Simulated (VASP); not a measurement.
# LaS (Fm-3m) in VASP: single point with PBEsol

Aim: the single point of LaS with PBEsol.

Everything below comes from runs of VASP 6.6.1. Logs are shortened: lines on timing, memory, paths and dates and some standing lists are left out, and cuts for length are marked.

## Step 1: The cell of the first run

It takes space group Fm-3m (No. 225, cubic). Conventional cell: a = 5.807 Å, b = 5.807 Å, c = 5.807 Å, α = 90.00°, β = 90.00°, γ = 90.00°. La (site symmetry m-3m) has 6 S at 2.90 Å within 3.8 Å. S (site symmetry m-3m) has 6 La at 2.90 Å within 3.8 Å.

## Step 2: Single point, PBEsol

INCAR reads:

```
ALGO = Normal
EDIFF = 1E-6
ENCUT = 500
GGA = PS
GGA_COMPAT = F
ISIF = 2
ISMEAR = -1
LASPH = T
LCHARG = F
LMAXMIX = 6
LREAL = F
LWAVE = F
NBANDS = 16
NELM = 200
PREC = Accurate
SIGMA = 0.1
```

KPOINTS reads:

```
k-points
0
Gamma
  12 12 12
```

POSCAR reads:

```
LaS
1.0
    2.9033909708      2.9033909708      0.0000000000
   -2.9033909708      2.9033909708      0.0000000000
    0.0000000000      2.9033909708      2.9033909708
La S
1 1
Direct
    0.0000000000      0.0000000000      0.0000000000
    0.5000000000      0.5000000000      0.0000000000
```

Potentials or basis: VASP PAW PBE potentials, release 64 (La, S).

The run is started by

```bash
> cat potpaw_PBE.64/La/POTCAR potpaw_PBE.64/S/POTCAR > POTCAR
> mpirun -np 1 vasp_std > vasp.out
```

OUTCAR:

```text
EDIFF = 1E-6
   ENCUT = 500
   GGA = PS
   ISIF = 2
   ISMEAR = -1
   LASPH = T
   LREAL = F
   NELM = 200
   PREC = Accurate

 ion  position               nearest neighbor table
   1  0.000  0.000  0.000-   2 2.90   2 2.90   2 2.90   2 2.90   2 2.90   2 2.90
   2  0.500  0.500  0.000-   1 2.90   1 2.90   1 2.90   1 2.90   1 2.90   1 2.90

  LATTYP: Found a face centered cubic cell.
 ALAT       =     5.8067819416

  Lattice vectors:

 A1 = (   0.0000000000,   2.9033909708,   2.9033909708)
 A2 = (   2.9033909708,   0.0000000000,   2.9033909708)
 A3 = (   2.9033909708,   2.9033909708,   0.0000000000)

Analysis of symmetry for initial positions (statically):
=====================================================================
 Subroutine PRICEL returns:
 Original cell was already a primitive cell.

 Routine SETGRP: Setting up the symmetry group for a
 face centered cubic supercell.

 Subroutine GETGRP returns: Found 48 space group operations
 (whereof 48 operations were pure point group operations)
 out of a pool of 48 trial point group operations.

The static configuration has the point symmetry O_h .

Analysis of symmetry for dynamics (positions and initial velocities):
=====================================================================
 Subroutine PRICEL returns:
 Original cell was already a primitive cell.

 Routine SETGRP: Setting up the symmetry group for a
 face centered cubic supercell.

 Subroutine GETGRP returns: Found 48 space group operations
 (whereof 48 operations were pure point group operations)
 out of a pool of 48 trial point group operations.

The dynamic configuration has the point symmetry O_h .

 Subroutine INISYM returns: Found 48 space group operations
 (whereof 48 operations are pure point group operations),
 and found     1 'primitive' translations

----------------------------------------------------------------------------------------

                                     Primitive cell

  volume of cell :      48.9493

  direct lattice vectors                    reciprocal lattice vectors
     2.903390971  2.903390971  0.000000000     0.172212425  0.172212425 -0.172212425
    -2.903390971  2.903390971  0.000000000    -0.172212425  0.172212425 -0.172212425
     0.000000000  2.903390971  2.903390971     0.000000000  0.000000000  0.344424850

[... 79 lines left out ...]
   LSORBIT =      F    spin-orbit coupling
   LASPH  =      T    aspherical Exc in radial PAW
   ENCUT  =  500.0 eV  36.75 Ry    6.06 a.u.   7.49  7.49  7.49*2*pi/ulx,y,z
   NELM   =    200;   NELMIN=  2; NELMDL= -5     # of ELM steps
   EDIFF  = 0.1E-05   stopping-criterion for ELM
   LREAL  =      F    real-space projection
   EDIFFG = 0.1E-04   stopping-criterion for IOM
   NSW    =      0    number of steps for IOM
   IBRION =     -1    ionic relax: 0-MD 1-quasi-New 2-CG
   NFREE  =      0    steps in history (QN), initial steepest desc. (CG)
   ISIF   =      2    stress and relaxation
   ISYM   =      2    0-nonsym 1-usesym 2-fastsym
   POTIM  = 0.5000    time-step for ionic-motion
   TEBEG  =    0.0;   TEEND  =   0.0 temperature during run
   PSTRESS=    0.0 pullay stress
   NELECT =      17.0000    total number of electrons
   NUPDOWN=      -1.0000    fix difference up-down
   EMIN   =  10.00;   EMAX   =-10.00  energy-range for DOS
   EFERMI =   0.00;   METHOD = LEGACY
   ISMEAR =    -1;   SIGMA  =   0.10  broadening in eV -4-tet -1-fermi 0-gaus
   EFERMI_NEDOS =   21; number of points for ismear=-14 and -15
   IALGO  =     38    algorithm
   IMIX   =      4    mixing-type and parameters
     AMIX     =   0.40;   BMIX     =  1.00
     AMIX_MAG =   1.60;   BMIX_MAG =  1.00
  volume/ion in A,a.u.               =      24.47       165.16
  Fermi-wavevector in a.u.,A,eV,Ry     =   1.150736  2.174575 18.016737  1.324193
  Thomas-Fermi vector in A             =   2.287398
   LORBIT       =      0    0 simple, 1 ext, 2 COOP (PROOUT), +10 PAW based schemes
   GGA     = PS    functional components
   LHFCALC =     F    Hartree Fock is set to
   AEXX    =    0.0000 exact exchange contribution
   IVDW    =     0    specifies the selected vdW correction
   LEPSILON=     F    determine dielectric tensor
   LRPA    =     F    only Hartree local field effects (RPA)
 non-spin polarized calculation
  energy-cutoff  :      500.00
  volume of cell :       48.95
 maximum number of plane-waves:      1261
 NGX is ok and might be reduce to    30
   NGX = 15   NGY = 15   NGZ = 15

 number of electron      16.9999999 magnetization

 Free energy of the ion-electron system (eV)
  ---------------------------------------------------
  ext. energy  EPLUGINS =         0.00000000
  ---------------------------------------------------
  free energy    TOTEN  =       -14.21862176 eV

  energy without entropy =      -14.18521876  energy(sigma->0) =      -14.20192026

 E-fermi :   8.9955     XC(G=0): -10.3494

 val. band max:        8.9639585979   @ k =   0.2500   0.2500   0.0833
 cond. band min:       9.0088902526   @ k =   0.5000   0.4167   0.1667
 fundamental gap:      0.0449316547
 Fermi energy:         8.9954973595

 k-point     1 :       0.0000    0.0000    0.0000
  band No.  band energies     occupation
      1     -23.9186      2.00000
      2      -7.4242      2.00000
      3      -7.4242      2.00000
      4      -7.4242      2.00000
      5      -4.8837      2.00000
      6       5.7857      2.00000
[... 433 lines left out ...]
      3      -7.5880      2.00000
      4      -7.5620      2.00000
      5      -3.7370      2.00000
      6       3.8460      2.00000
[... 8 lines left out ...]
     15      11.2689      0.00000
     16      11.5753      0.00000

 [... further k-points ...]

------------------------ aborting loop because EDIFF is reached ----------------------------------------

  FORCE on cell =-STRESS in cart. coord.  units (eV):
  Direction    XX          YY          ZZ          XY          YZ          ZX
  --------------------------------------------------------------------------------------
  -------------------------------------------------------------------------------------
  Total       -0.0356348     -0.0356348     -0.0356348      0.0000000      0.0000000      0.0000000
  in kB       -1.1663756     -1.1663756     -1.1663756      0.0000000      0.0000000      0.0000000
  external PRESSURE =      -1.1663756 kB  Pullay stress =       0.0000000 kB

 VOLUME and BASIS-vectors are now :
 -----------------------------------------------------------------------------
  energy-cutoff  :      500.00
  volume of cell :       48.95
      direct lattice vectors                 reciprocal lattice vectors
     2.903390971  2.903390971  0.000000000     0.172212425  0.172212425 -0.172212425
    -2.903390971  2.903390971  0.000000000    -0.172212425  0.172212425 -0.172212425
     0.000000000  2.903390971  2.903390971     0.000000000  0.000000000  0.344424850

 POSITION                                       TOTAL-FORCE (eV/Angst)
 -----------------------------------------------------------------------------------
      0.00000      0.00000      0.00000         0.000000     -0.000000      0.000000
      0.00000      2.90339      0.00000        -0.000000      0.000000      0.000000
 -----------------------------------------------------------------------------------
    total drift:                               -0.000000     -0.000000      0.000000

  FREE ENERGIE OF THE ION-ELECTRON SYSTEM (eV)
  ---------------------------------------------------
  free  energy   TOTEN  =       -14.2186217556 eV

  energy  without entropy=      -14.1852187555  energy(sigma->0) =      -14.20192026
```

OSZICAR:

```text
N       E                     dE             d eps       ncg     rms          rms(c)
DAV:   1     0.133470435212E+03    0.13347E+03   -0.58558E+03  2360   0.133E+03
DAV:   2     0.109017432254E+01   -0.13238E+03   -0.11558E+03  2776   0.205E+02
DAV:   3    -0.135149327889E+02   -0.14605E+02   -0.14138E+02  3208   0.972E+01
DAV:   4    -0.143602780280E+02   -0.84535E+00   -0.84034E+00  4192   0.183E+01
DAV:   5    -0.143831456475E+02   -0.22868E-01   -0.22860E-01  3096   0.265E+00    0.483E+00
DAV:   6    -0.142361664911E+02    0.14698E+00   -0.37320E-01  3496   0.273E+00    0.324E+00
DAV:   7    -0.142173430684E+02    0.18823E-01   -0.90979E-02  3968   0.192E+00    0.138E+00
DAV:   8    -0.142178388647E+02   -0.49580E-03   -0.21026E-02  3584   0.120E+00    0.235E-01
DAV:   9    -0.142180552944E+02   -0.21643E-03   -0.40827E-03  4432   0.574E-01    0.116E-01
DAV:  10    -0.142184627760E+02   -0.40748E-03   -0.12783E-03  3336   0.249E-01    0.428E-02
DAV:  11    -0.142185728087E+02   -0.11003E-03   -0.63751E-04  4480   0.171E-01    0.392E-02
DAV:  12    -0.142186035109E+02   -0.30702E-04   -0.79659E-05  3352   0.713E-02    0.211E-02
DAV:  13    -0.142186197300E+02   -0.16219E-04   -0.65627E-05  3960   0.464E-02    0.170E-02
DAV:  14    -0.142186216771E+02   -0.19471E-05   -0.17560E-05  3480   0.315E-02    0.518E-03
DAV:  15    -0.142186217556E+02   -0.78409E-07   -0.13480E-06  2296   0.993E-03
   1 F= -.14218622E+02 E0= -.14201920E+02  d E =-.334030E-01
```

stdout:

```text
POSCAR found type information on POSCAR LaS
 POSCAR found :  2 types and       2 ions
 scaLAPACK will be used
 -----------------------------------------------------------------------------
|                                                                             |
|                                                                             |
|     You enforced a specific xc type in the INCAR file but a different       |
|     I HOPE YOU KNOW WHAT YOU ARE DOING!                                     |
|                                                                             |
 -----------------------------------------------------------------------------

 LDA part: xc-table for (Slater+PW92), standard interpolation
 POSCAR, INCAR and KPOINTS ok, starting setup
 FFT: planning ... GRIDC
 FFT: planning ... GRID_SOFT
 FFT: planning ... GRID
 WAVECAR not read
 entering main loop
```

It took 93 s on 1 thread of Intel Xeon 8481C, shared host; peak memory 0.22 GiB.

Results:

* Free energy: -14.2186 eV
* Pressure: -0.1 GPa
* Band gap on the k mesh: zero (an odd number of electrons rules out a gap without spin polarisation)

Caveat: the PAW data sets were made with another functional, which shifts forces and pressure a little; spin-orbit coupling is left out, which moves the levels of the heavy elements; an odd number of electrons without spin polarisation forces a metal; a magnetic or distorted state may lie lower.

The gap in the log of VASP goes by the Fermi energy; the results here count the filled bands.